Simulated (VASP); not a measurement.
# CaGdS2 (P4/mmm) in VASP: a series of runs, part 2 of 2

VASP 6.6.1. The steps go on from the part before.

## (4) Single point, LDA+U, collinear spin, ferromagnetic start

The input, INCAR:

```
PREC = Accurate
ENCUT = 520
EDIFF = 1E-6
ISMEAR = -1
SIGMA = 0.1
LREAL = F
LASPH = T
NELM = 150
ALGO = Normal
ISIF = 2
LWAVE = F
LCHARG = F
ISPIN = 2
MAGMOM = 0 4.9 0 0
LORBIT = 11
LMAXMIX = 6
LDAU = T
LDAUTYPE = 2
LDAUL = -1 3 -1
LDAUU = 0 6 0
LDAUJ = 0 0 0
LDAUPRINT = 1
GGA = CA
NBANDS = 32
```

The input, KPOINTS:

```
regular mesh
0
Gamma
  3 3 3
```

The input, POSCAR:

```
CaGdS2
1.0
    3.9774600000      0.0000000000      0.0000000000
    0.0000000000      3.9774600000      0.0000000000
    0.0000000000      0.0000000000      5.6472400000
Ca Gd S
1 1 2
Direct
    0.0000000000      0.0000000000      0.0000000000
    0.5000000000      0.5000000000      0.5000000000
    0.0000000000      0.0000000000      0.5000000000
    0.5000000000      0.5000000000      0.0000000000
```

Potentials or basis: VASP PAW PBE potentials, release 64 (Ca_sv, Gd, S).

On the command line:

```
> cat potpaw_PBE.64/Ca_sv/POTCAR potpaw_PBE.64/Gd/POTCAR potpaw_PBE.64/S/POTCAR > POTCAR
> mpirun -np 1 vasp_std > vasp.out
```

OUTCAR:

```text
PREC = Accurate
   ENCUT = 520
   EDIFF = 1E-6
   ISMEAR = -1
   LREAL = F
   LASPH = T
   NELM = 150
   ISIF = 2
   ISPIN = 2
   LORBIT = 11
   GGA = CA

 ion  position               nearest neighbor table
   1  0.000  0.000  0.000-   4 2.81   4 2.81   4 2.81   4 2.81   3 2.82   3 2.82
   2  0.500  0.500  0.500-   3 2.81   3 2.81   3 2.81   3 2.81   4 2.82   4 2.82
   3  0.000  0.000  0.500-   2 2.81   2 2.81   2 2.81   2 2.81   1 2.82   1 2.82
   4  0.500  0.500  0.000-   1 2.81   1 2.81   1 2.81   1 2.81   2 2.82   2 2.82

  LATTYP: Found a simple tetragonal cell.
 ALAT       =     3.9774600000
 C/A-ratio  =     1.4198106329

  Lattice vectors:

 A1 = (   3.9774600000,   0.0000000000,   0.0000000000)
 A2 = (   0.0000000000,   3.9774600000,   0.0000000000)
 A3 = (   0.0000000000,   0.0000000000,   5.6472400000)

Analysis of symmetry for initial positions (statically):
=====================================================================
 Subroutine PRICEL returns:
 Original cell was already a primitive cell.

 Routine SETGRP: Setting up the symmetry group for a
 simple tetragonal supercell.

 Subroutine GETGRP returns: Found 16 space group operations
 (whereof 16 operations were pure point group operations)
 out of a pool of 16 trial point group operations.

The static configuration has the point symmetry D_4h.

Analysis of symmetry for dynamics (positions and initial velocities):
=====================================================================
 Subroutine PRICEL returns:
 Original cell was already a primitive cell.

 Routine SETGRP: Setting up the symmetry group for a
 simple tetragonal supercell.

 Subroutine GETGRP returns: Found 16 space group operations
 (whereof 16 operations were pure point group operations)
 out of a pool of 16 trial point group operations.

The dynamic configuration has the point symmetry D_4h.

Analysis of structural, dynamic, and magnetic symmetry:
[... 190 lines left out ...]

 val. band max:        5.7806424678   @ k =   0.3333   0.3333   0.3333
 cond. band min:       5.9155948432   @ k =   0.0000   0.0000   0.0000
 fundamental gap:      0.1349523754
 Fermi energy:         5.8113181969

 spin component 1

 k-point     1 :       0.0000    0.0000    0.0000
  band No.  band energies     occupation
      1     -40.4383      1.00000
      2     -35.3257      1.00000
      3     -17.9911      1.00000
      4     -17.9502      1.00000
      5     -17.9502      1.00000
      6     -16.6995      1.00000
[... 199 lines left out ...]
     31       9.3390      0.00000
     32       9.7561      0.00000
 Fermi energy:         5.8113181969

 spin component 2

 k-point     1 :       0.0000    0.0000    0.0000
  band No.  band energies     occupation
      1     -37.5305      1.00000
      2     -35.3186      1.00000
      3     -16.7150      1.00000
      4     -16.6521      1.00000
      5     -16.6521      1.00000
      6     -15.8596      1.00000
[... 199 lines left out ...]
     31       9.4193      0.00000
     32      10.0611      0.00000

------------------------ aborting loop because EDIFF is reached ----------------------------------------

  FORCE on cell =-STRESS in cart. coord.  units (eV):
  Direction    XX          YY          ZZ          XY          YZ          ZX
  --------------------------------------------------------------------------------------
  -------------------------------------------------------------------------------------
  Total       -2.5277853     -2.5277853     -2.7284643      0.0000000      0.0000000      0.0000000
  in kB      -45.3317916    -45.3317916    -48.9306485      0.0000000      0.0000000      0.0000000
  external PRESSURE =     -46.5314105 kB  Pullay stress =       0.0000000 kB

 VOLUME and BASIS-vectors are now :
 -----------------------------------------------------------------------------
  energy-cutoff  :      520.00
  volume of cell :       89.34
      direct lattice vectors                 reciprocal lattice vectors
     3.977460000  0.000000000  0.000000000     0.251416733  0.000000000  0.000000000
     0.000000000  3.977460000  0.000000000     0.000000000  0.251416733  0.000000000
     0.000000000  0.000000000  5.647240000     0.000000000  0.000000000  0.177077652

 POSITION                                       TOTAL-FORCE (eV/Angst)
 -----------------------------------------------------------------------------------
      0.00000      0.00000      0.00000         0.000000      0.000000      0.000000
      1.98873      1.98873      2.82362         0.000000      0.000000      0.000000
      0.00000      0.00000      2.82362         0.000000      0.000000      0.000000
      1.98873      1.98873      0.00000         0.000000      0.000000      0.000000
 -----------------------------------------------------------------------------------
    total drift:                                0.000000      0.000000      0.000000

  FREE ENERGIE OF THE ION-ELECTRON SYSTEM (eV)
  ---------------------------------------------------
  free  energy   TOTEN  =       -31.6655092607 eV

  energy  without entropy=      -31.6058837129  energy(sigma->0) =      -31.63569649

 total charge

# of ion       s       p       d       f       tot
--------------------------------------------------
    1        2.029   5.845   0.315   0.000   8.189
    2        2.014   5.581   0.580   6.966  15.141
    3        1.303   2.429   0.000   0.000   3.732
    4        1.303   2.434   0.000   0.000   3.736
--------------------------------------------------
tot          6.648  16.289   0.895   6.966  30.798

 magnetization (x)

# of ion       s       p       d       f       tot
--------------------------------------------------
    1       -0.000  -0.000   0.010   0.000   0.009
    2       -0.004  -0.064   0.107   6.896   6.935
    3       -0.004  -0.020   0.000   0.000  -0.024
    4       -0.002  -0.004   0.000   0.000  -0.006
--------------------------------------------------
tot         -0.010  -0.089   0.116   6.896   6.914
```

OSZICAR:

```text
N       E                     dE             d eps       ncg     rms          rms(c)
DAV:   1     0.300374297572E+03    0.30037E+03   -0.15606E+04  1152   0.515E+03
DAV:   2     0.146724364213E+02   -0.28570E+03   -0.25885E+03  1216   0.655E+02
DAV:   3    -0.207342262989E+02   -0.35407E+02   -0.34926E+02  1240   0.133E+02
DAV:   4    -0.243632541688E+02   -0.36290E+01   -0.36154E+01  1512   0.299E+01
DAV:   5    -0.245956426008E+02   -0.23239E+00   -0.23224E+00  1216   0.890E+00    0.443E+01
DAV:   6    -0.323201135741E+02   -0.77245E+01   -0.20744E+01  1248   0.129E+02    0.733E+01
DAV:   7    -0.317171813273E+02    0.60293E+00   -0.20887E+00  1160   0.116E+01    0.548E+01
DAV:   8    -0.316713423143E+02    0.45839E-01   -0.20568E-01  1288   0.715E+00    0.339E+01
DAV:   9    -0.316528309055E+02    0.18511E-01   -0.34569E-01  1040   0.102E+01    0.131E+01
DAV:  10    -0.316648794917E+02   -0.12049E-01   -0.10355E-01  1368   0.184E+00    0.632E+00
DAV:  11    -0.316652498900E+02   -0.37040E-03   -0.59576E-03  1320   0.404E-01    0.538E+00
DAV:  12    -0.316651217308E+02    0.12816E-03   -0.46335E-04  1384   0.141E-01    0.399E+00
DAV:  13    -0.316654661171E+02   -0.34439E-03   -0.13433E-03  1112   0.434E-01    0.712E-01
DAV:  14    -0.316655097710E+02   -0.43654E-04   -0.23965E-04  1440   0.242E-01    0.617E-01
DAV:  15    -0.316655083815E+02    0.13895E-05   -0.31313E-05  1344   0.705E-02    0.162E-01
DAV:  16    -0.316655092607E+02   -0.87920E-06   -0.78934E-06  1200   0.309E-02
   1 F= -.31665509E+02 E0= -.31635696E+02  d E =-.596255E-01  mag=     7.2176
```

Run time: 28 s. Hardware: 1 thread of Intel Xeon 6975P-C (Granite Rapids), shared host; peak memory 0.2 GiB.

What came out:

```
Free energy                                           : -31.6655 eV
Pressure                                              : -4.7 GPa
Net moment                                            : 7.22 μB per cell
Site moments                                          : Ca +0.01; Gd +6.93; S -0.02, -0.01 μB
Valence electrons inside the program's atomic spheres : Ca 8.19; Gd 15.14; S 3.73, 3.74
```

Eigenvalues of the final occupation matrices:
```
    site  spin  trace                         eigenvalues
site 2 f     1   6.94  0.99 0.99 0.99 0.99 0.99 0.99 0.99
site 2 f     2   0.04  0.00 0.00 0.00 0.00 0.01 0.01 0.01
```

Caveat: the k points lie up to 0.53 Å⁻¹ apart; the PAW data sets were made with another functional, which shifts forces and pressure a little; spin-orbit coupling is left out, which moves the levels of the heavy elements; a cell with one magnetic atom can't hold antiferromagnetic order, which such compounds often take. The state reached can hang on the start; a lower one may exist.

## (5) Single point, LDA+U, collinear spin, ferromagnetic start

The input, INCAR:

```
SYSTEM = CaGdS2
PREC = Accurate
ENCUT = 520
EDIFF = 1E-6
ISMEAR = -1
SIGMA = 0.1
LREAL = .False.
LASPH = .True.
NELM = 150
ALGO = Normal
ISIF = 2
LWAVE = .False.
LCHARG = .False.
ISPIN = 2
MAGMOM = 0 4.9 0 0
LORBIT = 11
LMAXMIX = 6
LDAU = .True.
LDAUTYPE = 2
LDAUL = -1 3 -1
LDAUU = 0 6 0
LDAUJ = 0 0 0
LDAUPRINT = 1
GGA = CA
NBANDS = 32
```

The input, KPOINTS:

```
Automatic mesh
0
Gamma
  4 4 3
  0 0 0
```

POSCAR is that of step 4.

On the command line:

```
> cat potpaw_PBE.64/Ca_sv/POTCAR potpaw_PBE.64/Gd/POTCAR potpaw_PBE.64/S/POTCAR > POTCAR
> mpirun -np 1 vasp_std > vasp.out
```

It took 55 s on 1 thread of Intel Xeon 6975P-C (Granite Rapids), shared host; peak memory 0.22 GiB.

The run converged. Its results:

| Property | Result |
| --- | --- |
| Free energy | -31.6992 eV |
| Pressure | -4.7 GPa |
| Net moment | 7.25 μB per cell |
| Site moments | Ca +0.00; Gd +6.95; S -0.02, -0.01 μB |
| Valence electrons inside the program's atomic spheres | Ca 8.19; Gd 15.14; S 3.73, 3.74 |

Stress tensor (GPa, compression positive):
```
-4.21  0.00  0.00
 0.00 -4.21  0.00
 0.00  0.00 -5.70
```

Levels at points of the mesh, in eV from the Fermi level:
Spin up:
```csv
k point,band 22,band 23,band 24,band 25,band 26,band 27
"(0.00, 0.00, 0.00)",-2.85,-2.85,-1.87,0.38,0.38,0.88
"(0.50, 0.00, 0.00)",-4.01,-3.87,1.38,1.42,1.94,2.27
"(0.50, 0.50, 0.00)",-3.61,-3.44,-1.58,-1.58,1.95,2.57
```
Spin down:
```csv
k point,band 13,band 14,band 15,band 16,band 17,band 18,band 19,band 20
"(0.00, 0.00, 0.00)",-3.62,-2.97,-2.95,-2.95,-1.40,0.81,0.81,1.05
"(0.50, 0.00, 0.00)",-4.76,-4.57,-3.92,-3.89,1.42,1.78,1.81,1.85
"(0.50, 0.50, 0.00)",-3.84,-3.60,-3.60,-3.39,-1.27,-1.27,2.02,2.02
```

Eigenvalues of the final occupation matrices:
```csv
site,spin,trace,eigenvalues
site 2 f,1,6.94,0.99 0.99 0.99 0.99 0.99 0.99 0.99
site 2 f,2,0.03,0.00 0.00 0.00 0.00 0.01 0.01 0.01
```

Caveat: the k points lie up to 0.39 Å⁻¹ apart; the PAW data sets were made with another functional, which shifts forces and pressure a little; spin-orbit coupling is left out, which moves the levels of the heavy elements; a cell with one magnetic atom can't hold antiferromagnetic order, which such compounds often take. The state reached can hang on the start; a lower one may exist.

## (6) Single point, LDA+U, collinear spin, ferromagnetic start

The input, INCAR:

```
SYSTEM = CaGdS2
PREC = Accurate ; ENCUT = 520
EDIFF = 1E-6 ; ISMEAR = -1
SIGMA = 0.1 ; LREAL = .FALSE.
LASPH = .TRUE. ; NELM = 150
ALGO = Normal ; ISIF = 2
LWAVE = .FALSE. ; LCHARG = .FALSE.
ISPIN = 2 ; MAGMOM = 0 4.9 0 0
LORBIT = 11 ; LMAXMIX = 6
LDAU = .TRUE. ; LDAUTYPE = 2
LDAUL = -1 3 -1 ; LDAUU = 0 6 0
LDAUJ = 0 0 0 ; LDAUPRINT = 1
GGA = CA ; NBANDS = 32
```

The input, KPOINTS:

```
Automatic mesh
0
G
  5 5 4
  0 0 0
```

POSCAR is that of step 5.

Potentials or basis: VASP PAW PBE potentials, release 64 (Ca_sv, Gd, S).

On the command line:

```
> cat potpaw_PBE.64/Ca_sv/POTCAR potpaw_PBE.64/Gd/POTCAR potpaw_PBE.64/S/POTCAR > POTCAR
> mpirun -np 1 vasp_std > vasp.out
```

Wall time 2 min (1 thread of Intel Xeon Platinum 8259CL at 2.50GHz (Skylake/Cascade Lake), shared host); peak memory 0.24 GiB.

It converged, with:

| Item | Value |
| --- | --- |
| Free energy | -31.7388 eV |
| Pressure | -4.9 GPa |
| Net moment | 7.11 μB per cell |
| Site moments | Ca +0.00; Gd +6.91; S -0.03, -0.01 μB |
| Valence electrons inside the program's atomic spheres | Ca 8.19; Gd 15.14; S 3.72, 3.73 |

Stress tensor (GPa, compression positive):
```
-4.87  0.00  0.00
 0.00 -4.87  0.00
 0.00  0.00 -4.99
```

Levels at points of the mesh, in eV from the Fermi level:
Spin up:
```csv
k point,band 21,band 22,band 23,band 24,band 25,band 26,band 27,band 28
"(0.00, 0.00, 0.00)",-2.78,-2.76,-2.76,-1.74,0.46,0.46,0.97,0.99
"(0.00, 0.00, 0.50)",-3.36,-3.34,-3.34,-1.48,0.36,1.10,1.72,2.21
```
Spin down:
| k point | band 13 | band 14 | band 15 | band 16 | band 17 | band 18 | band 19 | band 20 | band 21 | band 22 |
| --- | --- | --- | --- | --- | --- | --- | --- | --- | --- | --- |
| (0.00, 0.00, 0.00) | -3.56 | -2.90 | -2.87 | -2.87 | -1.37 | 0.87 | 0.87 | 1.11 | 1.36 | 1.59 |
| (0.00, 0.00, 0.50) | -3.46 | -3.46 | -3.31 | -3.31 | -1.02 | 0.30 | 1.81 | 1.97 | 2.00 | 2.00 |

Eigenvalues of the final occupation matrices:
```
    site  spin  trace                         eigenvalues
site 2 f     1   6.94  0.99 0.99 0.99 0.99 0.99 0.99 0.99
site 2 f     2   0.04  0.00 0.00 0.00 0.00 0.01 0.01 0.01
```

Caveat: the cell stands under tension; the PAW data sets were made with another functional, which shifts forces and pressure a little; spin-orbit coupling is left out, which moves the levels of the heavy elements; a cell with one magnetic atom can't hold antiferromagnetic order, which such compounds often take. The state reached can hang on the start; a lower one may exist.

## (7) Overview

```tsv
k mesh	gap on the mesh (eV)	pressure (GPa)	moment (μB)
2 × 2 × 2	none	-4.7	7.00
3 × 3 × 2	none	-4.9	7.10
3 × 3 × 3	none	-4.7	7.22
4 × 4 × 3	none	-4.7	7.25
5 × 5 × 4	none	-4.9	7.11
```

Alike in all rows: task single point; level LDA+U; potentials or basis VASP PAW PBE potentials, release 64 (Ca_sv, Gd, S); spin collinear, ferromagnetic start; Gd f U = 6.0 eV; cell as given; cutoff (eV) 520; smearing fermi-dirac 0.1 eV.

Caveats: some runs use coarse meshes; the PAW data sets were made with another functional, which shifts forces and pressure a little; spin-orbit coupling is left out, which moves the levels of the heavy elements; a cell with one magnetic atom can't hold antiferromagnetic order, which such compounds often take; the cell stands under tension (at least some runs).

Total energies depend on the potentials used, so only differences within one code and one set of settings carry meaning.
